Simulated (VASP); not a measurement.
# LaSi2Ir2 (P4/nmm) in VASP: further runs

LaSi2Ir2 is run at these levels: PBEsol; tasks: single point.

Program: VASP 6.6.1. These are calculated values, not measurements. Logs are shortened: lines on timing, memory, paths and dates and some standing lists are left out, and cuts for length are marked.

## (1) The cell of the first run

It takes space group P4/nmm (No. 129, tetragonal). Conventional cell: a = 4.281 Å, b = 4.281 Å, c = 10.131 Å, α = 90.00°, β = 90.00°, γ = 90.00°. Within 4.3 Å of La (site symmetry 4mm) lie 9 Ir at 3.25 to 3.75 Å and 9 Si at 3.27 to 3.89 Å and 4 La at 4.28 Å. Si (site symmetry 4mm) has 5 Ir at 2.49 to 2.50 Å and 4 La at 3.30 Å within 3.3 Å. Within 3.3 Å of Si (site symmetry -4m2) lie 4 Ir at 2.49 Å and 4 Si at 3.03 Å and 4 La at 3.27 Å. Ir (site symmetry 4mm) has 5 Si at 2.49 Å and 4 La at 3.25 Å within 3.3 Å. Within 3.4 Å of Ir (site symmetry -4m2) lie 4 Si at 2.50 Å and 4 Ir at 3.03 Å and 4 La at 3.37 Å.

## (2) Single point, PBEsol

Input file INCAR:

```
SYSTEM = LaSi2Ir2
PREC = Accurate
ENCUT = 500
EDIFF = 1E-6
ISMEAR = 1
SIGMA = 0.02
LREAL = .FALSE.
LASPH = .TRUE.
NELM = 200
ALGO = Normal
ISIF = 2
LWAVE = .FALSE.
LCHARG = .TRUE.
GGA = PS
LELF = .TRUE.
LVHAR = .TRUE.
NBANDS = 48
GGA_COMPAT = .FALSE.
LMAXMIX = 6
```

Input file KPOINTS:

```
Automatic mesh
0
G
  7 7 3
  0 0 0
```

Input file POSCAR:

```
LaSi2Ir2
1.0
    4.2810337115      0.0000000000      0.0000000000
    0.0000000000      4.2810337115      0.0000000000
    0.0000000000      0.0000000000     10.1309066244
La Si Ir
2 4 4
Direct
    0.0000000000      0.5000000000      0.2564410000
    0.5000000000      0.0000000000      0.7435590000
    0.5000000000      0.0000000000      0.1274900000
    0.0000000000      0.5000000000      0.8725100000
    0.5000000000      0.5000000000      0.5000000000
    0.0000000000      0.0000000000      0.5000000000
    0.5000000000      0.0000000000      0.3737290000
    0.0000000000      0.5000000000      0.6262710000
    0.5000000000      0.5000000000      0.0000000000
    0.0000000000      0.0000000000      0.0000000000
```

Potentials or basis: VASP PAW PBE potentials, release 64 (La, Si, Ir).

On the command line:

```sh
> cat potpaw_PBE.64/La/POTCAR potpaw_PBE.64/Si/POTCAR potpaw_PBE.64/Ir/POTCAR > POTCAR
> mpirun -np 1 vasp_std > vasp.out
```

OUTCAR:

```text
SYSTEM = LaSi2Ir2
   PREC = Accurate
   ENCUT = 500
   EDIFF = 1E-6
   ISMEAR = 1
   LREAL = .FALSE.
   LASPH = .TRUE.
   NELM = 200
   ISIF = 2
   GGA = PS

 ion  position               nearest neighbor table
   1  0.000  0.500  0.256-   7 3.25   7 3.25   7 3.25   7 3.25   6 3.27   5 3.27   5 3.27   6 3.27
                             3 3.30   3 3.30   3 3.30   3 3.30  10 3.37   9 3.37  10 3.37   9 3.37
   2  0.500  0.000  0.744-   8 3.25   8 3.25   8 3.25   8 3.25   6 3.27   6 3.27   5 3.27   5 3.27
                             4 3.30   4 3.30   4 3.30   4 3.30   9 3.37  10 3.37  10 3.37   9 3.37
   3  0.500  0.000  0.127-   7 2.49   9 2.50  10 2.50   9 2.50  10 2.50   1 3.30   1 3.30   1 3.30
                             1 3.30
   4  0.000  0.500  0.873-   8 2.49   9 2.50  10 2.50  10 2.50   9 2.50   2 3.30   2 3.30   2 3.30
                             2 3.30
   5  0.500  0.500  0.500-   7 2.49   8 2.49   7 2.49   8 2.49   6 3.03   6 3.03   6 3.03   6 3.03
                             1 3.27   2 3.27   2 3.27   1 3.27
   6  0.000  0.000  0.500-   7 2.49   8 2.49   8 2.49   7 2.49   5 3.03   5 3.03   5 3.03   5 3.03
                             2 3.27   1 3.27   2 3.27   1 3.27
   7  0.500  0.000  0.374-   5 2.49   6 2.49   5 2.49   6 2.49   3 2.49   1 3.25   1 3.25   1 3.25
                             1 3.25
   8  0.000  0.500  0.626-   5 2.49   6 2.49   6 2.49   5 2.49   4 2.49   2 3.25   2 3.25   2 3.25
                             2 3.25
   9  0.500  0.500  0.000-   3 2.50   4 2.50   3 2.50   4 2.50  10 3.03  10 3.03  10 3.03  10 3.03
                             1 3.37   2 3.37   2 3.37   1 3.37
  10  0.000  0.000  0.000-   3 2.50   4 2.50   4 2.50   3 2.50   9 3.03   9 3.03   9 3.03   9 3.03
                             2 3.37   1 3.37   2 3.37   1 3.37

  LATTYP: Found a simple tetragonal cell.
 ALAT       =     4.2810337115
 C/A-ratio  =     2.3664627067

  Lattice vectors:

 A1 = (   4.2810337115,   0.0000000000,   0.0000000000)
 A2 = (   0.0000000000,   4.2810337115,   0.0000000000)
 A3 = (   0.0000000000,   0.0000000000,  10.1309066244)

Analysis of symmetry for initial positions (statically):
=====================================================================
 Subroutine PRICEL returns:
 Original cell was already a primitive cell.

 Routine SETGRP: Setting up the symmetry group for a
 simple tetragonal supercell.

 Subroutine GETGRP returns: Found 16 space group operations
 (whereof  8 operations were pure point group operations)
 out of a pool of 16 trial point group operations.

The static configuration has the point symmetry D_2d.
 The point group associated with its full space group is D_4h.

Analysis of symmetry for dynamics (positions and initial velocities):
=====================================================================
 Subroutine PRICEL returns:
 Original cell was already a primitive cell.

 Routine SETGRP: Setting up the symmetry group for a
 simple tetragonal supercell.

 Subroutine GETGRP returns: Found 16 space group operations
 (whereof  8 operations were pure point group operations)
 out of a pool of 16 trial point group operations.

The dynamic configuration has the point symmetry D_2d.
 The point group associated with its full space group is D_4h.

 Subroutine INISYM returns: Found 16 space group operations
 (whereof  8 operations are pure point group operations),
 and found     1 'primitive' translations

----------------------------------------------------------------------------------------

                                     Primitive cell

  volume of cell :     185.6717

  direct lattice vectors                    reciprocal lattice vectors
     4.281033712  0.000000000  0.000000000     0.233588443  0.000000000  0.000000000
     0.000000000  4.281033712  0.000000000     0.000000000  0.233588443  0.000000000
     0.000000000  0.000000000 10.130906624     0.000000000  0.000000000  0.098707849

  length of vectors
     4.281033712  4.281033712 10.130906624     0.233588443  0.233588443  0.098707849

  position of ions in fractional coordinates (direct lattice)
     0.000000000  0.500000000  0.256441000
     0.500000000  0.000000000  0.743559000
     0.500000000  0.000000000  0.127490000
     0.000000000  0.500000000  0.872510000
     0.500000000  0.500000000  0.500000000
     0.000000000  0.000000000  0.500000000
     0.500000000  0.000000000  0.373729000
     0.000000000  0.500000000  0.626271000
     0.500000000  0.500000000  0.000000000
     0.000000000  0.000000000  0.000000000

  ion indices of the primitive-cell ions
   primitive index   ion index
                 1           1
                 2           2
                 3           3
                 4           4
                 5           5
                 6           6
                 7           7
                 8           8
                 9           9
                10          10

----------------------------------------------------------------------------------------

 KPOINTS: Automatic mesh

Automatic generation of k-mesh.
 Grid dimensions read from file:
 generate k-points for:    7    7    3

 Generating k-lattice:

  Cartesian coordinates                     Fractional coordinates (reciprocal lattice)
     0.033369778  0.000000000  0.000000000     0.142857143  0.000000000  0.000000000
     0.000000000  0.033369778  0.000000000     0.000000000  0.142857143  0.000000000
     0.000000000  0.000000000  0.032902616     0.000000000  0.000000000  0.333333333

  Length of vectors
     0.033369778  0.033369778  0.032902616

  Shift w.r.t. Gamma in fractional coordinates (k-lattice)
     0.000000000  0.000000000  0.000000000

 Subroutine IBZKPT returns following result:
 ===========================================

 Found     20 irreducible k-points:

 Following reciprocal coordinates:
            Coordinates               Weight
  0.000000  0.000000  0.000000      1.000000
  0.142857  0.000000  0.000000      4.000000
  0.285714  0.000000  0.000000      4.000000
  0.428571  0.000000  0.000000      4.000000
  0.142857  0.142857  0.000000      4.000000
  0.285714  0.142857  0.000000      8.000000
[... 12 lines left out ...]
  0.428571  0.285714  0.333333     16.000000
  0.428571  0.428571  0.333333      8.000000
   k-points           NKPTS =     20   k-points in BZ     NKDIM =     20   number of bands    NBANDS=     48
   number of dos      NEDOS =    301   number of ions     NIONS =     10
   total plane-waves  NPLWV =  81920
   dimension x,y,z NGX =    32 NGY =   32 NGZ =   80
   dimension x,y,z NGXF=    64 NGYF=   64 NGZF=  160
   ions per type =               2   4   4
   NGX,Y,Z   is equivalent  to a cutoff of  12.43, 12.43, 13.13 a.u.
   NGXF,Y,Z  is equivalent  to a cutoff of  24.85, 24.85, 26.26 a.u.
 SYSTEM =  LaSi2Ir2
   PREC   = accura    normal or accurate (medium, high low for compatibility)
   ISTART =      0    job   : 0-new  1-cont  2-samecut
   ICHARG =      2    charge: 1-file 2-atom 10-const
   ISPIN  =      1    spin polarized calculation?
   LNONCOLLINEAR =      F non collinear calculations
   LSORBIT =      F    spin-orbit coupling
   LASPH  =      T    aspherical Exc in radial PAW
   ENCUT  =  500.0 eV  36.75 Ry    6.06 a.u.   7.81  7.81 18.47*2*pi/ulx,y,z
   NELM   =    200;   NELMIN=  2; NELMDL= -5     # of ELM steps
   EDIFF  = 0.1E-05   stopping-criterion for ELM
   LREAL  =      F    real-space projection
   EDIFFG = 0.1E-04   stopping-criterion for IOM
   NSW    =      0    number of steps for IOM
   IBRION =     -1    ionic relax: 0-MD 1-quasi-New 2-CG
   NFREE  =      0    steps in history (QN), initial steepest desc. (CG)
   ISIF   =      2    stress and relaxation
   ISYM   =      2    0-nonsym 1-usesym 2-fastsym
   POTIM  = 0.5000    time-step for ionic-motion
   TEBEG  =    0.0;   TEEND  =   0.0 temperature during run
   PSTRESS=    0.0 pullay stress
   NELECT =      74.0000    total number of electrons
   NUPDOWN=      -1.0000    fix difference up-down
   EMIN   =  10.00;   EMAX   =-10.00  energy-range for DOS
   EFERMI =   0.00;   METHOD = LEGACY
   ISMEAR =     1;   SIGMA  =   0.02  broadening in eV -4-tet -1-fermi 0-gaus
   EFERMI_NEDOS =   21; number of points for ismear=-14 and -15
   IALGO  =     38    algorithm
   IMIX   =      4    mixing-type and parameters
     AMIX     =   0.40;   BMIX     =  1.00
     AMIX_MAG =   1.60;   BMIX_MAG =  1.00
  volume/ion in A,a.u.               =      18.57       125.30
  Fermi-wavevector in a.u.,A,eV,Ry     =   1.204768  2.276682 19.748403  1.451467
  Thomas-Fermi vector in A             =   2.340484
   LORBIT       =      0    0 simple, 1 ext, 2 COOP (PROOUT), +10 PAW based schemes
   GGA     = PS    functional components
   LHFCALC =     F    Hartree Fock is set to
   AEXX    =    0.0000 exact exchange contribution
   IVDW    =     0    specifies the selected vdW correction
   LEPSILON=     F    determine dielectric tensor
   LRPA    =     F    only Hartree local field effects (RPA)
 non-spin polarized calculation
 Methfessel and Paxton  Order N= 1 SIGMA  =   0.02
  energy-cutoff  :      500.00
  volume of cell :      185.67
 maximum number of plane-waves:      4732
 NGX is ok and might be reduce to    32
   NGX = 15   NGY = 15   NGZ = 37

 number of electron      74.0000002 magnetization

 Free energy of the ion-electron system (eV)
  ---------------------------------------------------
  ext. energy  EPLUGINS =         0.00000000
  ---------------------------------------------------
  free energy    TOTEN  =       -83.12812266 eV

  energy without entropy =      -83.12717515  energy(sigma->0) =      -83.12780683

 E-fermi :   8.6889     XC(G=0): -11.6009

 val. band max:        8.6864536105   @ k =   0.1429   0.0000   0.0000
 cond. band min:       8.6942543741   @ k =   0.0000   0.0000   0.3333
 fundamental gap:      0.0078007636
 Fermi energy:         8.6889060075

 k-point     1 :       0.0000    0.0000    0.0000
  band No.  band energies     occupation
      1     -23.3337      2.00000
      2     -23.3315      2.00000
      3      -7.4104      2.00000
      4      -7.2627      2.00000
      5      -7.0176      2.00000
      6      -7.0176      2.00000
[... 40 lines left out ...]
     47      11.3919      0.00000
     48      11.4048      0.00000

 k-point     2 :       0.1429    0.0000    0.0000
  band No.  band energies     occupation
      1     -23.3305      2.00000
      2     -23.3285      2.00000
      3      -7.3859      2.00000
      4      -7.2540      2.00000
      5      -7.0935      2.00000
      6      -7.0871      2.00000
[... 40 lines left out ...]
     47      11.3623      0.00000
     48      11.4468      0.00000

 k-point     3 :       0.2857    0.0000    0.0000
  band No.  band energies     occupation
      1     -23.3232      2.00000
      2     -23.3218      2.00000
      3      -7.3299      2.00000
      4      -7.2503      2.00000
      5      -7.2442      2.00000
      6      -7.2372      2.00000
[... 40 lines left out ...]
     47      11.3873      0.00000
     48      11.4398      0.00000

 k-point     4 :       0.4286    0.0000    0.0000
  band No.  band energies     occupation
      1     -23.3171      2.00000
      2     -23.3166      2.00000
      3      -7.3741      2.00000
      4      -7.3674      2.00000
      5      -7.2638      2.00000
      6      -7.2347      2.00000
[... 754 lines left out ...]
     47      11.4102      0.00000
     48      11.4622      0.00000

 k-point    19 :       0.4286    0.2857    0.3333
  band No.  band energies     occupation
      1     -23.3085      2.00000
      2     -23.3083      2.00000
      3      -7.3152      2.00000
      4      -7.3121      2.00000
      5      -7.2247      2.00000
      6      -7.2158      2.00000
[... 40 lines left out ...]
     47      11.4383      0.00000
     48      11.4927      0.00000

 k-point    20 :       0.4286    0.4286    0.3333
  band No.  band energies     occupation
      1     -23.3037      2.00000
      2     -23.3036      2.00000
      3      -7.2885      2.00000
      4      -7.2790      2.00000
      5      -7.2721      2.00000
      6      -7.2635      2.00000
[... 40 lines left out ...]
     47      11.4510      0.00000
     48      11.4602      0.00000

------------------------ aborting loop because EDIFF is reached ----------------------------------------

  FORCE on cell =-STRESS in cart. coord.  units (eV):
  Direction    XX          YY          ZZ          XY          YZ          ZX
  --------------------------------------------------------------------------------------
  -------------------------------------------------------------------------------------
  Total      -12.9944892    -12.9944892    -12.6325887      0.0000000      0.0000000     -0.0000000
  in kB     -112.1306107   -112.1306107   -109.0077385      0.0000000      0.0000000     -0.0000000
  external PRESSURE =    -111.0896533 kB  Pullay stress =       0.0000000 kB

 VOLUME and BASIS-vectors are now :
 -----------------------------------------------------------------------------
  energy-cutoff  :      500.00
  volume of cell :      185.67
      direct lattice vectors                 reciprocal lattice vectors
     4.281033712  0.000000000  0.000000000     0.233588443  0.000000000  0.000000000
     0.000000000  4.281033712  0.000000000     0.000000000  0.233588443  0.000000000
     0.000000000  0.000000000 10.130906624     0.000000000  0.000000000  0.098707849

 POSITION                                       TOTAL-FORCE (eV/Angst)
 -----------------------------------------------------------------------------------
      0.00000      2.14052      2.59798         0.000000      0.000000      0.037710
      2.14052      0.00000      7.53293        -0.000000      0.000000     -0.037710
      2.14052      0.00000      1.29159         0.000000      0.000000     -0.120304
      0.00000      2.14052      8.83932         0.000000     -0.000000      0.120304
      2.14052      2.14052      5.06545         0.000000      0.000000      0.000000
      0.00000      0.00000      5.06545         0.000000     -0.000000      0.000000
      2.14052      0.00000      3.78621        -0.000000      0.000000      0.231308
      0.00000      2.14052      6.34469         0.000000      0.000000     -0.231308
      2.14052      2.14052      0.00000         0.000000      0.000000      0.000000
      0.00000      0.00000      0.00000         0.000000     -0.000000      0.000000
 -----------------------------------------------------------------------------------
    total drift:                                0.000000     -0.000000     -0.000000

  FREE ENERGIE OF THE ION-ELECTRON SYSTEM (eV)
  ---------------------------------------------------
  free  energy   TOTEN  =       -83.1281226623 eV

  energy  without entropy=      -83.1271751539  energy(sigma->0) =      -83.12780683
```

It took 3.1 min on 1 thread of Intel Xeon (Emerald Rapids), shared host; peak memory 0.37 GiB.

Results:

```yaml
Free_energy: -83.1281 eV
Pressure: -11.1 GPa
Largest_force: 0.231 eV/Å
Band_gap_on_the_k_mesh: zero (bands 37 and 38 overlap by 1.62 eV)
```

Forces on the atoms (eV/Å):
```
La   0.000  0.000  0.038
La   0.000  0.000 -0.038
Si   0.000  0.000 -0.120
Si   0.000  0.000  0.120
Si   0.000  0.000  0.000
Si   0.000  0.000  0.000
Ir   0.000  0.000  0.231
Ir   0.000  0.000 -0.231
Ir   0.000  0.000  0.000
Ir   0.000  0.000  0.000
```

Levels at points of the mesh, in eV from the Fermi level:
```csv
k point,band 33,band 34,band 35,band 36,band 37,band 38,band 39,band 40
"(0.00, 0.00, 0.00)",-0.64,-0.64,0.16,0.16,0.31,0.89,1.41,2.04
```

Caveat: the cell stands under tension; the PAW data sets were made with another functional, which shifts forces and pressure a little; spin-orbit coupling is left out, which moves the levels of the heavy elements.

(Continued in part 2 of 2.)
